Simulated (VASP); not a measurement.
# NaTiO2 (R-3m) in VASP: single point with r2SCAN

Aim: the single point of NaTiO2 with r2SCAN.

Everything below comes from runs of VASP 6.6.1. Logs are shortened: lines on timing, memory, paths and dates and some standing lists are left out, and cuts for length are marked.

## 1. The cell of the first run

Symmetry: R-3m, No. 166, trigonal system. The conventional cell has a = 3.013 Å, b = 3.013 Å, c = 16.197 Å, α = 90.00°, β = 90.00°, γ = 120.00°. Na (site symmetry -3m) has 6 O at 2.35 Å and 6 Na at 3.01 Å within 3.1 Å. Ti (site symmetry -3m) has 6 O at 2.07 Å within 2.7 Å. O (site symmetry 3m) has 3 Ti at 2.07 Å and 3 Na at 2.35 Å within 2.7 Å.

## 2. Single point, r2SCAN, collinear spin, ferromagnetic start

Input file POSCAR:

```
NaTiO2
1.0
    1.5065914500      0.8698309792      5.3990454898
   -1.5065914500      0.8698309792      5.3990454898
    0.0000000000     -1.7396619585      5.3990454898
Na Ti O
1 1 2
Direct
    0.0000000000      0.0000000000      0.0000000000
    0.5000000000      0.5000000000      0.5000000000
    0.7638036100      0.7638036100      0.7638036100
    0.2361963900      0.2361963900      0.2361963900
```

Input file INCAR.step1:

```
  PREC = Accurate
  ENCUT = 520
  ISMEAR = 0
  SIGMA = 0.1
  LREAL = False
  LASPH = True
  NELM = 150
  ISPIN = 2
  MAGMOM = 0 1 0 0
  LMAXMIX = 4
  NBANDS = 28
  GGA = PE
  ALGO = Normal
  EDIFF = 1E-4
  LWAVE = True
  LCHARG = False
```

Input file INCAR.step2:

```
  PREC = Accurate
  ENCUT = 520
  EDIFF = 1E-6
  ISMEAR = 0
  SIGMA = 0.1
  LREAL = False
  LASPH = True
  NELM = 150
  ALGO = Normal
  ISIF = 2
  LWAVE = False
  LCHARG = False
  ISPIN = 2
  MAGMOM = 0 1 0 0
  LORBIT = 11
  LMAXMIX = 4
  METAGGA = R2SCAN
  LMIXTAU = True
  NBANDS = 28
  ISTART = 1
```

Input file KPOINTS:

```
regular mesh
0
Gamma
  6 6 6
```

Potentials or basis: VASP PAW PBE potentials, release 64 (Na_pv, Ti_sv, O).

Command:

```console
$ cat potpaw_PBE.64/Na_pv/POTCAR potpaw_PBE.64/Ti_sv/POTCAR potpaw_PBE.64/O/POTCAR > POTCAR
$ cp INCAR.step1 INCAR
$ mpirun -np 1 vasp_std > vasp.out
$ cp INCAR.step2 INCAR
$ mpirun -np 1 vasp_std > vasp.out
```

OUTCAR:

```text
PREC = Accurate
   ENCUT = 520
   EDIFF = 1E-6
   ISMEAR = 0
   LREAL = False
   LASPH = True
   NELM = 150
   ISIF = 2
   ISPIN = 2
   LORBIT = 11
   METAGGA = R2SCAN
   ISTART = 1

 ion  position               nearest neighbor table
   1  0.000  0.000  0.000-   3 2.35   3 2.35   4 2.35   4 2.35   3 2.35   4 2.35
   2  0.500  0.500  0.500-   4 2.07   4 2.07   3 2.07   3 2.07   4 2.07   3 2.07
   3  0.764  0.764  0.764-   2 2.07   2 2.07   2 2.07   1 2.35   1 2.35   1 2.35
   4  0.236  0.236  0.236-   2 2.07   2 2.07   2 2.07   1 2.35   1 2.35   1 2.35

  LATTYP: Found a trigonal (rhomboedric) cell.
 ALAT       =     5.6723994862
 COS(alpha) =     0.8589128780

  Lattice vectors:

 A1 = (   1.5065914500,   0.8698309792,   5.3990454898)
 A2 = (  -1.5065914500,   0.8698309792,   5.3990454898)
 A3 = (   0.0000000000,  -1.7396619585,   5.3990454898)

Analysis of symmetry for initial positions (statically):
=====================================================================
 Subroutine PRICEL returns:
 Original cell was already a primitive cell.

 Routine SETGRP: Setting up the symmetry group for a
 trigonal (rhombohedral) supercell.

 Subroutine GETGRP returns: Found 12 space group operations
 (whereof 12 operations were pure point group operations)
 out of a pool of 12 trial point group operations.

The static configuration has the point symmetry D_3d.

Analysis of symmetry for dynamics (positions and initial velocities):
=====================================================================
 Subroutine PRICEL returns:
 Original cell was already a primitive cell.

 Routine SETGRP: Setting up the symmetry group for a
 trigonal (rhombohedral) supercell.

 Subroutine GETGRP returns: Found 12 space group operations
 (whereof 12 operations were pure point group operations)
 out of a pool of 12 trial point group operations.

The dynamic configuration has the point symmetry D_3d.

Analysis of structural, dynamic, and magnetic symmetry:
=====================================================================
 Subroutine PRICEL returns:
 Original cell was already a primitive cell.

 Routine SETGRP: Setting up the symmetry group for a
 trigonal (rhombohedral) supercell.

 Subroutine GETGRP returns: Found 12 space group operations
 (whereof 12 operations were pure point group operations)
 out of a pool of 12 trial point group operations.

The overall configuration has the point symmetry D_3d.

[... 128 lines left out ...]
   LHFCALC =     F    Hartree Fock is set to
   AEXX    =    0.0000 exact exchange contribution
   IVDW    =     0    specifies the selected vdW correction
   LEPSILON=     F    determine dielectric tensor
   LRPA    =     F    only Hartree local field effects (RPA)
 spin polarized calculation
 Gauss-broadening in eV      SIGMA  =   0.10
  energy-cutoff  :      520.00
  volume of cell :       42.45
 maximum number of plane-waves:      1179
   NGX = 21   NGY = 21   NGZ = 21

 number of electron      31.0000002 magnetization       0.9974963

 Free energy of the ion-electron system (eV)
  ---------------------------------------------------
  ext. energy  EPLUGINS =         0.00000000
  ---------------------------------------------------
  free energy    TOTEN  =       -39.36366603 eV

  energy without entropy =      -39.35515958  energy(sigma->0) =      -39.35941281

 E-fermi :   7.3524     XC(G=0): -11.8667

 val. band max:        7.3305954361   @ k =   0.3333   0.1667   0.0000
 cond. band min:       7.3557569542   @ k =   0.5000   0.3333   0.1667
 fundamental gap:      0.0251615180
 Fermi energy:         7.3523767503

 spin component 1

 k-point     1 :       0.0000    0.0000    0.0000
  band No.  band energies     occupation
      1     -53.7511      1.00000
      2     -29.0525      1.00000
      3     -28.7757      1.00000
      4     -28.7757      1.00000
      5     -18.2601      1.00000
      6     -18.1133      1.00000
[... 709 lines left out ...]
     26      21.5331      0.00000
     27      22.9552      0.00000

 [... further k-points ...]

 spin component 2

 k-point     1 :       0.0000    0.0000    0.0000
  band No.  band energies     occupation
      1     -52.6730      1.00000
      2     -27.9315      1.00000
      3     -27.7220      1.00000
      4     -27.7220      1.00000
      5     -18.2588      1.00000
      6     -18.1120      1.00000
[... 709 lines left out ...]
     26      21.9252      0.00000
     27      23.3510      0.00000

 [... further k-points ...]

 [bands above 27 left out]

------------------------ aborting loop because EDIFF is reached ----------------------------------------

  FORCE on cell =-STRESS in cart. coord.  units (eV):
  Direction    XX          YY          ZZ          XY          YZ          ZX
  --------------------------------------------------------------------------------------
  -------------------------------------------------------------------------------------
  Total       -0.0439509     -0.0439509      0.1344303      0.0000000     -0.0000000      0.0000000
  in kB       -1.6587440     -1.6587440      5.0735167      0.0000000     -0.0000000      0.0000000
  external PRESSURE =       0.5853429 kB  Pullay stress =       0.0000000 kB

 VOLUME and BASIS-vectors are now :
 -----------------------------------------------------------------------------
  energy-cutoff  :      520.00
  volume of cell :       42.45
      direct lattice vectors                 reciprocal lattice vectors
     1.506591450  0.869830979  5.399045490     0.331874975  0.191608106  0.061739308
    -1.506591450  0.869830979  5.399045490    -0.331874975  0.191608106  0.061739308
     0.000000000 -1.739661958  5.399045490     0.000000000 -0.383216212  0.061739308

 POSITION                                       TOTAL-FORCE (eV/Angst)
 -----------------------------------------------------------------------------------
      0.00000      0.00000      0.00000         0.000000      0.000000      0.000000
      0.00000     -0.00000      8.09857         0.000000      0.000000      0.000000
      0.00000     -0.00000     12.37143         0.000000     -0.000000      0.010018
      0.00000     -0.00000      3.82571         0.000000      0.000000     -0.010018
 -----------------------------------------------------------------------------------
    total drift:                                0.000000      0.000000     -0.000000

  FREE ENERGIE OF THE ION-ELECTRON SYSTEM (eV)
  ---------------------------------------------------
  free  energy   TOTEN  =       -39.3636660276 eV

  energy  without entropy=      -39.3551595842  energy(sigma->0) =      -39.35941281

 total charge

# of ion       s       p       d       tot
------------------------------------------
    1        0.060   6.008   0.000   6.068
    2        2.173   6.202   1.836  10.211
    3        1.560   3.520   0.000   5.080
    4        1.560   3.520   0.000   5.080
--------------------------------------------------
tot          5.352  19.251   1.836  26.440

 magnetization (x)

# of ion       s       p       d       tot
------------------------------------------
    1        0.001  -0.000   0.000   0.000
    2        0.011   0.007   0.815   0.833
    3        0.000   0.006   0.000   0.006
    4        0.000   0.006   0.000   0.006
--------------------------------------------------
tot          0.012   0.018   0.815   0.845
```

OSZICAR.step1:

```text
N       E                     dE             d eps       ncg     rms          rms(c)
DAV:   1     0.364518143901E+03    0.36452E+03   -0.15216E+04  3688   0.141E+03
DAV:   2     0.467995964216E+01   -0.35984E+03   -0.32805E+03  3748   0.412E+02
DAV:   3    -0.337486753110E+02   -0.38429E+02   -0.37725E+02  5032   0.131E+02
DAV:   4    -0.354730498135E+02   -0.17244E+01   -0.17063E+01  5088   0.229E+01
DAV:   5    -0.355159173693E+02   -0.42868E-01   -0.42857E-01  4196   0.311E+00    0.190E+01
DAV:   6    -0.292039827613E+02    0.63119E+01   -0.16512E+01  4612   0.513E+01    0.779E+00
DAV:   7    -0.289232636281E+02    0.28072E+00   -0.26079E+00  4000   0.161E+01    0.532E+00
DAV:   8    -0.288682922630E+02    0.54971E-01   -0.27540E-01  4084   0.578E+00    0.157E+00
DAV:   9    -0.288781660208E+02   -0.98738E-02   -0.74138E-02  4476   0.211E+00    0.113E+00
DAV:  10    -0.288668859489E+02    0.11280E-01   -0.10332E-02  4116   0.132E+00    0.499E-01
DAV:  11    -0.288655239479E+02    0.13620E-02   -0.61788E-03  4260   0.806E-01    0.766E-02
DAV:  12    -0.288655010892E+02    0.22859E-04   -0.51300E-04  3980   0.232E-01
   1 F= -.28865501E+02 E0= -.28861810E+02  d E =-.738241E-02  mag=     0.6594
```

Run time: 9.2 min. Hardware: 1 thread of Intel Xeon Platinum 8375C at 2.90GHz (Ice Lake), shared host; peak memory 0.37 GiB.

Results:

* Free energy: -39.3637 eV
* Pressure: 0.1 GPa
* Largest force: 0.010 eV/Å
* Band gap on the k mesh: zero (filled and empty bands overlap)
* Net moment: 1.00 μB per cell
* Site moments: Na +0.00; Ti +0.83; O +0.01 μB
* Valence electrons inside the program's atomic spheres: Na 6.07; Ti 10.21; O 5.08

Forces on the atoms (eV/Å):
```
Na   0.000  0.000  0.000
Ti   0.000  0.000  0.000
O    0.000  0.000  0.010
O    0.000  0.000 -0.010
```

Levels at points of the mesh, in eV from the Fermi level:
Spin up:
| k point | band 14 | band 15 | band 16 | band 17 | band 18 | band 19 |
| --- | --- | --- | --- | --- | --- | --- |
| (0.00, 0.00, 0.00) | -4.03 | -4.03 | -0.31 | -0.31 | 0.55 | 2.40 |
| (0.50, 0.00, 0.00) | -5.28 | -4.85 | -0.80 | 0.99 | 1.18 | 3.25 |
| (0.50, 0.50, 0.00) | -5.02 | -4.85 | -1.05 | 0.99 | 1.19 | 3.43 |
| (0.50, 0.50, 0.50) | -4.10 | -4.10 | -0.30 | -0.30 | 0.61 | 3.21 |
Spin down:
| k point | band 11 | band 12 | band 13 | band 14 | band 15 | band 16 | band 17 | band 18 | band 19 | band 20 |
| --- | --- | --- | --- | --- | --- | --- | --- | --- | --- | --- |
| (0.00, 0.00, 0.00) | -6.09 | -6.09 | -4.45 | -4.01 | -4.01 | 1.18 | 1.18 | 1.62 | 2.69 | 3.55 |
| (0.50, 0.00, 0.00) | -6.54 | -6.04 | -5.88 | -5.20 | -4.81 | 0.38 | 2.41 | 2.48 | 3.71 | 3.93 |
| (0.50, 0.50, 0.00) | -6.60 | -5.88 | -5.76 | -4.96 | -4.82 | 0.10 | 2.44 | 2.48 | 3.89 | 3.95 |
| (0.50, 0.50, 0.50) | -6.05 | -6.05 | -5.65 | -4.09 | -4.09 | 1.20 | 1.20 | 1.68 | 3.60 | 3.60 |

Caveat: the k points lie up to 0.41 Å⁻¹ apart; the PAW data sets were made with another functional, which shifts forces and pressure a little; semilocal functionals often make such compounds metallic where correlation or magnetic order opens a gap, which also shifts bond lengths.
